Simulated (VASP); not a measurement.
## A VASP study of V2O5 (rev-vdW-DF2 + U): structure first, properties next

What structure and properties does rev-vdW-DF2 + U give V2O5, and how near are they to the measured ones? The steps: full relaxation (rev-vdW-DF2 + U), density, ELF and potential (rev-vdW-DF2 + U), band structure (rev-vdW-DF2 + U), total and projected DOS (rev-vdW-DF2 + U), zone-centre phonons (rev-vdW-DF2 + U), optical spectrum (rev-vdW-DF2 + U), core levels (rev-vdW-DF2 + U) and a single point (rev-vdW-DF2 + U), changed input. The start is a cell from a database of measured crystal structures.

Calculated with VASP 6.6.1; rev-vdW-DF2, DFT+U (V d 4 eV), spin-polarised from a ferromagnetic start; plane waves and PAW (V_sv, O).

Most raw output is cut from this account.

## (1) The starting structure

Before any relaxation, the start is as follows. The structure is orthorhombic, space group Pmmn (No. 59). Conventional cell: a = 3.564 Å, b = 11.512 Å, c = 4.368 Å, α = 90.00°, β = 90.00°, γ = 90.00°. V has 5 O at 1.58 to 2.02 Å nearest. Nearest to O lie 1 V at 1.58 Å. Nearest to O lie 3 V at 1.88 to 2.02 Å. O has 2 V at 1.78 Å nearest. Farther neighbours and most contacts between anions are not listed.

As a file:

```cif
data_structure
_symmetry_space_group_name_H-M 'P 1'
_symmetry_Int_Tables_number 1
_cell_length_a 3.5640
_cell_length_b 11.5120
_cell_length_c 4.3680
_cell_angle_alpha 90.000
_cell_angle_beta 90.000
_cell_angle_gamma 90.000
_cell_volume 179.21
loop_
_atom_site_label
_atom_site_type_symbol
_atom_site_fract_x
_atom_site_fract_y
_atom_site_fract_z
_atom_site_occupancy
V1 V 0.00000 0.85118 0.10830 1
V2 V 0.00000 0.14882 0.10830 1
V3 V 0.50000 0.35118 0.89170 1
V4 V 0.50000 0.64882 0.89170 1
O5 O 0.00000 0.85430 0.46900 1
O6 O 0.00000 0.14570 0.46900 1
O7 O 0.50000 0.35430 0.53100 1
O8 O 0.50000 0.64570 0.53100 1
O9 O 0.00000 0.68110 0.99700 1
O10 O 0.00000 0.31890 0.99700 1
O11 O 0.50000 0.18110 0.00300 1
O12 O 0.50000 0.81890 0.00300 1
O13 O 0.00000 0.00000 0.99900 1
O14 O 0.50000 0.50000 0.00100 1
```

## (2) Full relaxation (rev-vdW-DF2 + U)

Properties are meant for the cell that this level of theory prefers, so cell and atoms are relaxed first (ISIF = 3) until forces and stress are small; EDIFFG sets the threshold. rev-vdW-DF2 revises the exchange of vdW-DF2 for solids. LUSE_VDW switches on a nonlocal correlation term for dispersion. A Hubbard U penalises fractional filling of the localised shell, which semilocal functionals favour.

The input, INCAR:

```
SYSTEM = V2O5
PREC = Accurate
ENCUT = 520
EDIFF = 1E-06
NELM = 100
ISMEAR = 0
SIGMA = 0.05
LREAL = .FALSE.
ALGO = Normal
GGA = MK
AGGAC = 0
LUSE_VDW = .TRUE.
PARAM1 = 0.1234
PARAM2 = 0.711357
ZAB_VDW = -1.8867
LASPH = .TRUE.
NBANDS = 82
ISPIN = 2
MAGMOM = 2 2 2 2 0 0 0 0 0 0 0 0 0 0
LDAU = .TRUE.
LDAUTYPE = 2
LDAUL = 2 -1
LDAUU = 4 0
LDAUJ = 0 0
LDAUPRINT = 1
LMAXMIX = 4
LORBIT = 11
LWAVE = .FALSE.
LCHARG = .FALSE.
KPAR = 4
NCORE = 2
IBRION = 2
NSW = 60
ISIF = 3
EDIFFG = -0.01
```

The input, POSCAR:

```
V2O5
1.0
    3.5640000000      0.0000000000      0.0000000000
    0.0000000000     11.5120000000      0.0000000000
    0.0000000000      0.0000000000      4.3680000000
V O
4 10
Direct
    0.0000000000      0.8511800000      0.1083000000
    0.0000000000      0.1488200000      0.1083000000
    0.5000000000      0.3511800000      0.8917000000
    0.5000000000      0.6488200000      0.8917000000
    0.0000000000      0.8543000000      0.4690000000
    0.0000000000      0.1457000000      0.4690000000
    0.5000000000      0.3543000000      0.5310000000
    0.5000000000      0.6457000000      0.5310000000
    0.0000000000      0.6811000000      0.9970000000
    0.0000000000      0.3189000000      0.9970000000
    0.5000000000      0.1811000000      0.0030000000
    0.5000000000      0.8189000000      0.0030000000
    0.0000000000      0.0000000000      0.9990000000
    0.5000000000      0.5000000000      0.0010000000
```

The input, KPOINTS:

```
Automatic mesh
0
Gamma
6 2 5
0 0 0
```

Potentials, in the order of the species: V_sv and O (PBE family, release 64).

The run is started by

```console
$ mpirun -np 8 vasp_std
```

Elapsed: 44 min, on 8 MPI ranks of Intel Xeon 6975P-C (Granite Rapids), shared host; peak memory 5.1 GiB.

The moments of the start collapse, so the state is non-magnetic; other starts or orders were not tried. The gap is read on the k-mesh alone, so it is an upper bound where the band edges lie off the mesh. The PAW data sets were made with PBE, which is usual practice but a small mismatch for other functionals. The run keeps the 8 symmetry operations of its start, so it cannot find a distortion of lower symmetry.

Relaxation path (22 of 35):

```tsv
step	energy less that of the first step (eV)	largest force (eV/Å)	pressure (GPa)	volume (Å³)
1	0.0000	1.5589	6.76	179.21
3	-0.1180	0.6329	1.60	181.84
4	-0.1193	0.5104	1.98	181.61
6	-0.1554	0.0875	-0.35	184.19
7	-0.1548	0.2917	0.46	183.62
9	-0.1580	0.1296	-0.08	183.67
11	-0.1597	0.0378	-0.09	183.50
12	-0.1609	0.0769	-0.12	183.10
14	-0.1675	0.0500	-0.05	181.42
16	-0.1692	0.0840	0.10	179.97
17	-0.1654	0.3167	-0.50	179.53
19	-0.1704	0.0494	0.08	179.62
20	-0.1710	0.0269	0.29	179.23
22	-0.1717	0.0310	-0.03	179.43
24	-0.1717	0.0505	-0.16	179.47
25	-0.1717	0.0176	-0.03	179.44
27	-0.1718	0.0379	-0.01	179.39
29	-0.1719	0.0366	0.01	179.37
30	-0.1720	0.0371	0.01	179.33
32	-0.1720	0.0393	0.02	179.29
33	-0.1721	0.0205	0.05	179.29
35	-0.1721	0.0064	-0.02	179.32
```

```tsv
conventional cell, symmetrised	before	after	change
a (Å)	3.564	3.616	+1.4 %
b (Å)	11.512	11.676	+1.4 %
c (Å)	4.368	4.248	-2.7 %
volume (Å³/atom)	12.80	12.81	+0.1 %
```

The atoms that moved most (Å, as changes of fractional coordinates times the final cell):

```tsv
atom	dx	dy	dz	length
O6	0.000	0.017	0.073	0.075
O5	0.000	-0.017	0.073	0.075
O8	0.000	0.017	-0.073	0.075
O7	0.000	-0.017	-0.073	0.075
O13	0.000	0.000	0.016	0.016
O14	0.000	0.000	-0.016	0.016
V1	0.000	-0.005	-0.004	0.006
V4	0.000	0.005	0.004	0.006
```

The relaxed structure:

```cif
data_structure
_symmetry_space_group_name_H-M 'P 1'
_symmetry_Int_Tables_number 1
_cell_length_a 3.6155
_cell_length_b 11.6757
_cell_length_c 4.2480
_cell_angle_alpha 90.000
_cell_angle_beta 90.000
_cell_angle_gamma 90.000
_cell_volume 179.32
loop_
_atom_site_label
_atom_site_type_symbol
_atom_site_fract_x
_atom_site_fract_y
_atom_site_fract_z
_atom_site_occupancy
V1 V 0.00000 0.85076 0.10731 1
V2 V 0.00000 0.14924 0.10731 1
V3 V 0.50000 0.35076 0.89269 1
V4 V 0.50000 0.64924 0.89269 1
O5 O 0.00000 0.85282 0.48620 1
O6 O 0.00000 0.14718 0.48620 1
O7 O 0.50000 0.35282 0.51380 1
O8 O 0.50000 0.64718 0.51380 1
O9 O 0.00000 0.68146 0.99729 1
O10 O 0.00000 0.31854 0.99729 1
O11 O 0.50000 0.18146 0.00271 1
O12 O 0.50000 0.81854 0.00271 1
O13 O 0.00000 0.00000 0.00272 1
O14 O 0.50000 0.50000 0.99728 1
```

A gap read on the k-mesh alone can miss the band edges.

Numbers from this step:

| Quantity | Value |
| --- | --- |
| electrons | 112 |
| bands | 82 |
| irreducible k-points | 24 |
| symmetry operations | 8 |
| free energy (TOTEN) | -76.7573 eV |
| Fermi energy | 1.376 eV |
| pressure | -0.02317 GPa |
| metallic | no |
| valence top at k | 0.5, 0, 0.4 |
| conduction bottom at k | 0, 0, 0 |
| least direct gap at k | 0, 0, 0.4 |
| SCF cycles over all ionic steps | 282 |
| gap on the k-mesh | 2.151 eV |
| least direct gap on the k-mesh | 2.370 eV |

The spin moment in the PAW sphere vanishes on all atoms.

It ends with a largest force of 0.006 eV/Å and a pressure of -0.02 GPa. The volume lies +0.1 % from that of the database's start.

## (3) Density, ELF and potential (rev-vdW-DF2 + U)

A single point on the relaxed cell gives a clean self-consistent state, with density, ELF and potential written out.

INCAR, as its differences from that of step 2:

```diff
@@ -28,8 +28,6 @@
 LWAVE = .FALSE.
-LCHARG = .FALSE.
-KPAR = 4
+LCHARG = .TRUE.
 NCORE = 2
-IBRION = 2
-NSW = 60
-ISIF = 3
-EDIFFG = -0.01
+ISIF = 2
+LELF = .TRUE.
+LVHAR = .TRUE.
```

The input, POSCAR:

```
V2O5
1.0
    3.6155237451      0.0000000000      0.0000000000
    0.0000000000     11.6756751509      0.0000000000
    0.0000000000      0.0000000000      4.2479922078
V O
4 10
Direct
    0.0000000000      0.8507595480      0.1073105669
    0.0000000000      0.1492404520      0.1073105669
    0.5000000000      0.3507595480      0.8926894331
    0.5000000000      0.6492404520      0.8926894331
    0.0000000000      0.8528162284      0.4861956943
    0.0000000000      0.1471837716      0.4861956943
    0.5000000000      0.3528162284      0.5138043057
    0.5000000000      0.6471837716      0.5138043057
    0.0000000000      0.6814561326      0.9972864323
    0.0000000000      0.3185438674      0.9972864323
    0.5000000000      0.1814561326      0.0027135677
    0.5000000000      0.8185438674      0.0027135677
    0.0000000000      0.0000000000      0.0027151836
    0.5000000000      0.5000000000      0.9972848164
```

KPOINTS is that of step 2.

The run is started by

```console
$ mpirun -np 8 vasp_std
```

It took 2.4 min on 8 MPI ranks; peak memory 2.4 GiB.

With spin, VASP writes an ELF for each channel.

Numbers from this step:

| Quantity | Value |
| --- | --- |
| SCF cycles | 22 |
| bands | 84 |
| free energy (TOTEN) | -76.7586 eV |
| Fermi energy | 1.276 eV |
| pressure | -0.02466 GPa |

Valence electrons inside each PAW sphere by angular momentum. Sphere charges, by row:

```tsv
atom	s (e)	p (e)	d (e)	tot (e)
V1	2.359	6.395	2.994	11.75
V2	2.359	6.395	2.994	11.75
V3	2.359	6.395	2.994	11.75
V4	2.359	6.395	2.994	11.75
O5	1.602	3.347	0	4.949
O6	1.602	3.347	0	4.949
O7	1.602	3.347	0	4.949
O8	1.602	3.347	0	4.949
O9	1.564	3.491	0	5.055
O10	1.564	3.491	0	5.055
O11	1.564	3.491	0	5.055
O12	1.564	3.491	0	5.055
O13	1.576	3.452	0	5.028
O14	1.576	3.452	0	5.028
```

ELF of up spins in the bc plane at fractional x = 0.000, with atoms of V and O within 0.2 Å of it. It is the smooth field of the valence electrons, not physical close to the nuclei.

Ten even steps from '0' (0.00) to '9' (0.85), each cell a mean:
```
896256327978961000038978941463389
995101015899840000026999830010279
741012102566420000003566310121026
101488620111100000000111004786301
005999961000000000000000038999720
027977983000000000000000169869950
027976983000000000000000169868940
014777752000000000000000036777620
321255311244210000001344112454213
862477622799730000015898514777348
894677745999961000038999836767469
586488737957971000048957944887487
```
Columns run along b (11.7 Å), rows up along c (4.2 Å). Atoms in or near the plane, at fractional coordinates: V at (0.85, 0.11), V at (0.15, 0.11), O at (0.85, 0.49), O at (0.15, 0.49), O at (0.68, 0.00), O at (0.32, 0.00), O at (0.00, 0.00).

Electrostatic potential energy in the bc plane at fractional x = 0.000, with atoms of V and O within 0.2 Å of it. With pseudopotentials it is smooth inside the atoms' cores, unlike the true potential.

Values in eV, 7 rows by 16 columns, each cell a mean:
```
-25  -5 -19  -5 -14 -31   3   7   7   5 -21 -24  -2 -18  -9 -16
  6   5   2   4   5   4   6   6   7   6   5   5   5   3   4   6
  8   2 -19   2   7   7   7   7   7   7   7   7   5 -16  -4   7
  7  -9 -50  -8   7   8   8   8   8   8   8   7   3 -45 -24   7
  6  -3 -28  -4   6   7   8   8   8   8   8   6   1 -25 -11   5
 -2 -22 -50 -24   1   2   7   8   8   7   3   1 -12 -49 -34  -2
-39 -27 -53 -28 -22 -40   3   7   7   6 -29 -34 -16 -52 -38 -30
```
Columns run along b (11.7 Å; values clipped at the 3rd and 97th percentile), rows up along c (4.2 Å). Atoms in or near the plane, at fractional coordinates: V at (0.85, 0.11), V at (0.15, 0.11), O at (0.85, 0.49), O at (0.15, 0.49), O at (0.68, 0.00), O at (0.32, 0.00), O at (0.00, 0.00).

Valence density in the bc plane at fractional x = 0.000, with atoms of V and O within 0.2 Å of it. It is the smooth field of the valence electrons, not physical close to the nuclei.

Values in units of 1e0 e/Å³, 7 rows by 16 columns, each cell a mean:
```
3.1 0.5 1.1 0.4 1.8 3.5 0.4 0.0 0.0 0.2 2.5 2.8 0.4 1.0 0.6 2.1
0.3 0.1 0.2 0.1 0.2 0.3 0.1 0.0 0.0 0.1 0.3 0.3 0.1 0.2 0.1 0.2
0.0 0.6 2.3 0.5 0.0 0.0 0.0 0.0 0.0 0.0 0.0 0.0 0.2 2.0 1.1 0.1
0.1 1.4 6.1 1.3 0.1 0.0 0.0 0.0 0.0 0.0 0.0 0.0 0.5 5.5 2.8 0.1
0.1 0.7 2.5 0.6 0.1 0.1 0.0 0.0 0.0 0.0 0.0 0.1 0.3 2.2 1.2 0.1
0.8 1.7 7.8 1.8 0.5 0.7 0.1 0.0 0.0 0.1 0.5 0.6 0.7 7.1 3.4 0.6
4.6 2.4 9.6 2.3 2.6 4.9 0.5 0.0 0.0 0.2 3.5 4.0 1.1 8.9 4.3 3.2
```
Columns run along b (11.7 Å), rows up along c (4.2 Å). Atoms in or near the plane, at fractional coordinates: V at (0.85, 0.11), V at (0.15, 0.11), O at (0.85, 0.49), O at (0.15, 0.49), O at (0.68, 0.00), O at (0.32, 0.00), O at (0.00, 0.00).

In this run the pressure is -0.02 GPa, small enough to go on.

## (4) Band structure (rev-vdW-DF2 + U)

The mesh alone shows little of the dispersion and can miss band extrema, so KPOINTS_OPT adds a path through the symmetry points after the self-consistent cycle.

INCAR, as its differences from that of step 3:

```diff
@@ -16,3 +16,3 @@
 LASPH = .TRUE.
-NBANDS = 82
+NBANDS = 100
 ISPIN = 2
@@ -28,6 +28,4 @@
 LWAVE = .FALSE.
-LCHARG = .TRUE.
+LCHARG = .FALSE.
+KPAR = 4
 NCORE = 2
-ISIF = 2
-LELF = .TRUE.
-LVHAR = .TRUE.
```

POSCAR is that of step 3.

KPOINTS is that of step 3.

The input, KPOINTS_OPT:

```
Line mode
12
Line-mode
Reciprocal
  0.00000000   0.00000000   0.00000000 GAMMA
 -0.50000000   0.00000000   0.00000000 X

 -0.50000000   0.00000000   0.00000000 X
 -0.50000000   0.00000000  -0.50000000 S

 -0.50000000   0.00000000  -0.50000000 S
  0.00000000   0.00000000  -0.50000000 Y

  0.00000000   0.00000000  -0.50000000 Y
  0.00000000   0.00000000   0.00000000 GAMMA

  0.00000000   0.00000000   0.00000000 GAMMA
  0.00000000  -0.50000000   0.00000000 Z

  0.00000000  -0.50000000   0.00000000 Z
 -0.50000000  -0.50000000   0.00000000 U

 -0.50000000  -0.50000000   0.00000000 U
 -0.50000000  -0.50000000  -0.50000000 R

 -0.50000000  -0.50000000  -0.50000000 R
  0.00000000  -0.50000000  -0.50000000 T

  0.00000000  -0.50000000  -0.50000000 T
  0.00000000  -0.50000000   0.00000000 Z

  0.00000000   0.00000000  -0.50000000 Y
  0.00000000  -0.50000000  -0.50000000 T

 -0.50000000  -0.50000000   0.00000000 U
 -0.50000000   0.00000000   0.00000000 X

 -0.50000000   0.00000000  -0.50000000 S
 -0.50000000  -0.50000000  -0.50000000 R
```

The run is started by

```console
$ mpirun -np 8 vasp_std
```

Run time: 7.2 min. Hardware: 8 MPI ranks; peak memory 6.3 GiB.

This step gave:

| Item | Value |
| --- | --- |
| bands | 100 |
| Fermi energy | 1.363 eV |
| pressure | -0.02663 GPa |
| least gap on mesh and path | 2.076 eV |
| least direct gap on mesh and path | 2.337 eV |
| valence top at k | -0.5, 0, -0.5 |
| least direct gap at k | 0, 0, -0.5 |

Both spin channels agree. Electronic bands along the path, in eV, zero at the valence-band top; v1 is the highest filled band, c1 the lowest empty one:

```tsv
point	v4	v3	v2	v1	c1	c2	c3	c4
Γ	-1.11	-0.92	-0.81	-0.78	2.08	2.12	3.01	3.08
0.45 of the way	-0.87	-0.85	-0.62	-0.59	2.25	2.43	2.95	2.95
X	-0.83	-0.83	-0.75	-0.75	2.42	2.42	2.90	2.90
0.45 of the way	-0.56	-0.56	-0.43	-0.43	2.45	2.45	3.04	3.04
S	-0.21	-0.21	0.00	0.00	2.49	2.49	3.15	3.15
0.55 of the way	-0.43	-0.41	-0.17	-0.10	2.33	2.42	3.08	3.29
Y	-0.79	-0.53	-0.25	-0.10	2.24	2.30	3.29	3.30
0.45 of the way	-0.95	-0.61	-0.61	-0.37	2.16	2.23	3.18	3.20
Γ	-1.11	-0.92	-0.81	-0.78	2.08	2.12	3.01	3.08
0.45 of the way	-1.04	-0.88	-0.84	-0.77	2.08	2.11	3.04	3.12
Z	-0.93	-0.93	-0.80	-0.80	2.10	2.10	3.16	3.16
0.55 of the way	-0.91	-0.91	-0.62	-0.62	2.44	2.44	2.90	2.90
U	-0.82	-0.82	-0.71	-0.71	2.55	2.55	2.91	2.91
0.55 of the way	-0.38	-0.38	-0.34	-0.34	2.55	2.55	3.03	3.03
R	-0.08	-0.08	-0.01	-0.01	2.56	2.56	3.10	3.10
0.55 of the way	-0.33	-0.33	-0.13	-0.13	2.38	2.38	3.20	3.20
T	-0.67	-0.67	-0.18	-0.18	2.27	2.27	3.38	3.38
0.45 of the way	-0.81	-0.81	-0.45	-0.45	2.20	2.20	3.30	3.30
Z	-0.93	-0.93	-0.80	-0.80	2.10	2.10	3.16	3.16
jump to Y	-0.79	-0.53	-0.25	-0.10	2.24	2.30	3.29	3.30
0.45 of the way	-0.78	-0.56	-0.24	-0.12	2.24	2.29	3.31	3.34
T	-0.67	-0.67	-0.18	-0.18	2.27	2.27	3.38	3.38
jump to U	-0.82	-0.82	-0.71	-0.71	2.55	2.55	2.91	2.91
0.55 of the way	-0.82	-0.82	-0.73	-0.73	2.47	2.47	2.90	2.90
X	-0.83	-0.83	-0.75	-0.75	2.42	2.42	2.90	2.90
jump to S	-0.21	-0.21	0.00	0.00	2.49	2.49	3.15	3.15
```

Of the projections kept (V, O), the largest for each band there; the rest of the weight can lie on other orbitals:

```tsv
point	v4	v3	v2	v1	c1	c2	c3	c4
Γ	O 0.91	O 0.93	O 0.92	O 0.95	V 0.97	V 0.93	V 0.82	V 0.85
X	O 0.96	O 0.96	O 0.91	O 0.91	V 0.90	V 0.90	V 0.85	V 0.85
S	O 0.92	O 0.92	O 0.98	O 0.98	V 0.89	V 0.89	V 0.83	V 0.83
Y	O 0.91	O 0.95	O 0.90	O 0.91	V 0.96	V 0.89	V 0.85	V 0.85
Γ	O 0.91	O 0.93	O 0.92	O 0.95	V 0.97	V 0.93	V 0.82	V 0.85
Z	O 0.91	O 0.91	O 0.94	O 0.94	V 0.95	V 0.95	V 0.81	V 0.81
```

The path lowers the gap by 0.08 eV against the mesh alone, so a band edge lies off the mesh.

On this path the gap is indirect, 2.08 eV, with the valence top at S and the conduction bottom at Γ. The least direct gap is 2.34 eV.

## (5) Total and projected DOS (rev-vdW-DF2 + U)

Here the states are counted by energy and projected on the atoms. The mesh is finer than in the run before.

INCAR, as its differences from that of step 4:

```diff
@@ -5,3 +5,3 @@
 NELM = 100
-ISMEAR = 0
+ISMEAR = -5
 SIGMA = 0.05
@@ -29,3 +29,3 @@
 LCHARG = .FALSE.
-KPAR = 4
-NCORE = 2
+KPAR = 8
+NEDOS = 2001
```

POSCAR is that of step 4.

The input, KPOINTS:

```
Automatic mesh
0
Gamma
9 3 8
0 0 0
```

The run is started by

```console
$ mpirun -np 8 vasp_std
```

Run time: 5.5 min. Hardware: 8 MPI ranks; peak memory 12 GiB.

Numbers from this step:

```
irreducible k-points           : 50
free energy (TOTEN)            : -76.7589 eV
Fermi energy                   : 0.9964 eV
pressure                       : -0.02420 GPa
valence top at k               : 0.4444, 0, 0.5
least direct gap at k          : 0, 0, 0.5
gap on the k-mesh              : 2.079 eV
least direct gap on the k-mesh : 2.337 eV
```

The density of states has structure finer than the step of the table below, so its rows give means over 0.5 eV, whole bins alone (the curve runs from -12.0 to 3.19 eV). Peaks (eV: height): total -4.40: 18.7, -2.08: 17.7, -1.71: 18.6, 3.10: 19.2; O p -4.40: 9.15, -2.08: 10.1, -1.71: 10.8, -0.60: 12.2; V d -4.95: 2.79, -4.40: 5.69, 2.45: 8.80, 3.10: 14.4; V p -4.40: 0.445, -3.66: 0.399, -2.08: 0.500, -1.25: 0.541; V s -4.95: 1.06, -4.49: 0.408, -4.03: 0.299, -2.08: 0.408.

States under -12.0 eV and over 3.2 eV are left out; both spin channels agree and are summed. Table of density of states by energy, zero at the valence-band top; means over each step; values in states/eV/cell:

```tsv
energy (eV)	total	O p	V d	V p	V s	O s
-5.5	0	0	0	0	0	0
-5.0	5.72	2.90	1.18	0.130	0.407	0.0175
-4.5	11.1	5.45	3.18	0.274	0.283	0.0424
-4.0	11.2	5.50	3.15	0.276	0.241	0.0390
-3.5	11.9	5.93	2.87	0.320	0.212	0.0509
-3.0	12.4	6.30	2.82	0.321	0.197	0.0702
-2.5	11.7	6.25	2.59	0.306	0.170	0.0983
-2.0	15.2	8.68	2.70	0.400	0.288	0.126
-1.5	13.5	8.23	1.86	0.424	0.188	0.0493
-1.0	11.3	7.55	0.743	0.234	0.0792	0.0496
-0.5	13.2	9.39	0.529	0.138	0.0569	0.0511
0.0	2.91	2.15	0.0899	0.0182	0.0132	0.0133
0.5	0	0	0	0	0	0
1.0	0	0	0	0	0	0
1.5	0	0	0	0	0	0
2.0	1.66	0.0911	1.39	0.0154	0.00283	0.00123
2.5	6.36	0.506	5.22	0.0392	0.0412	0.00837
```

The gap on this mesh is 2.08 eV. In the top eV of the valence band the largest shares in the PAW spheres are O p 71 %; in the lowest eV of the conduction band, V d 81 % and O p 9 %. The rest lies in smaller channels or between the spheres.

(Continued in part 2 of 2.)

[Lines on the potential files, build, host, timing and source positions are cut from VASP's logs without a mark.]

[Logs are printed without paths, hosts, clocks, repeated set-up lines and the standing remarks that a program may print on its own settings, such as how far it seeks lower states.]

[Hosts, paths, dates, database ids (printed as entryN), source tags and the programs' standing remarks are cut or masked in the printed files.]

[A measured line is paired with the nearest computed mode of its activity, which favours agreement.]

[In band tables of VASP the shares of atoms and orbitals are scaled to a sum of 1 inside the atoms' spheres.]
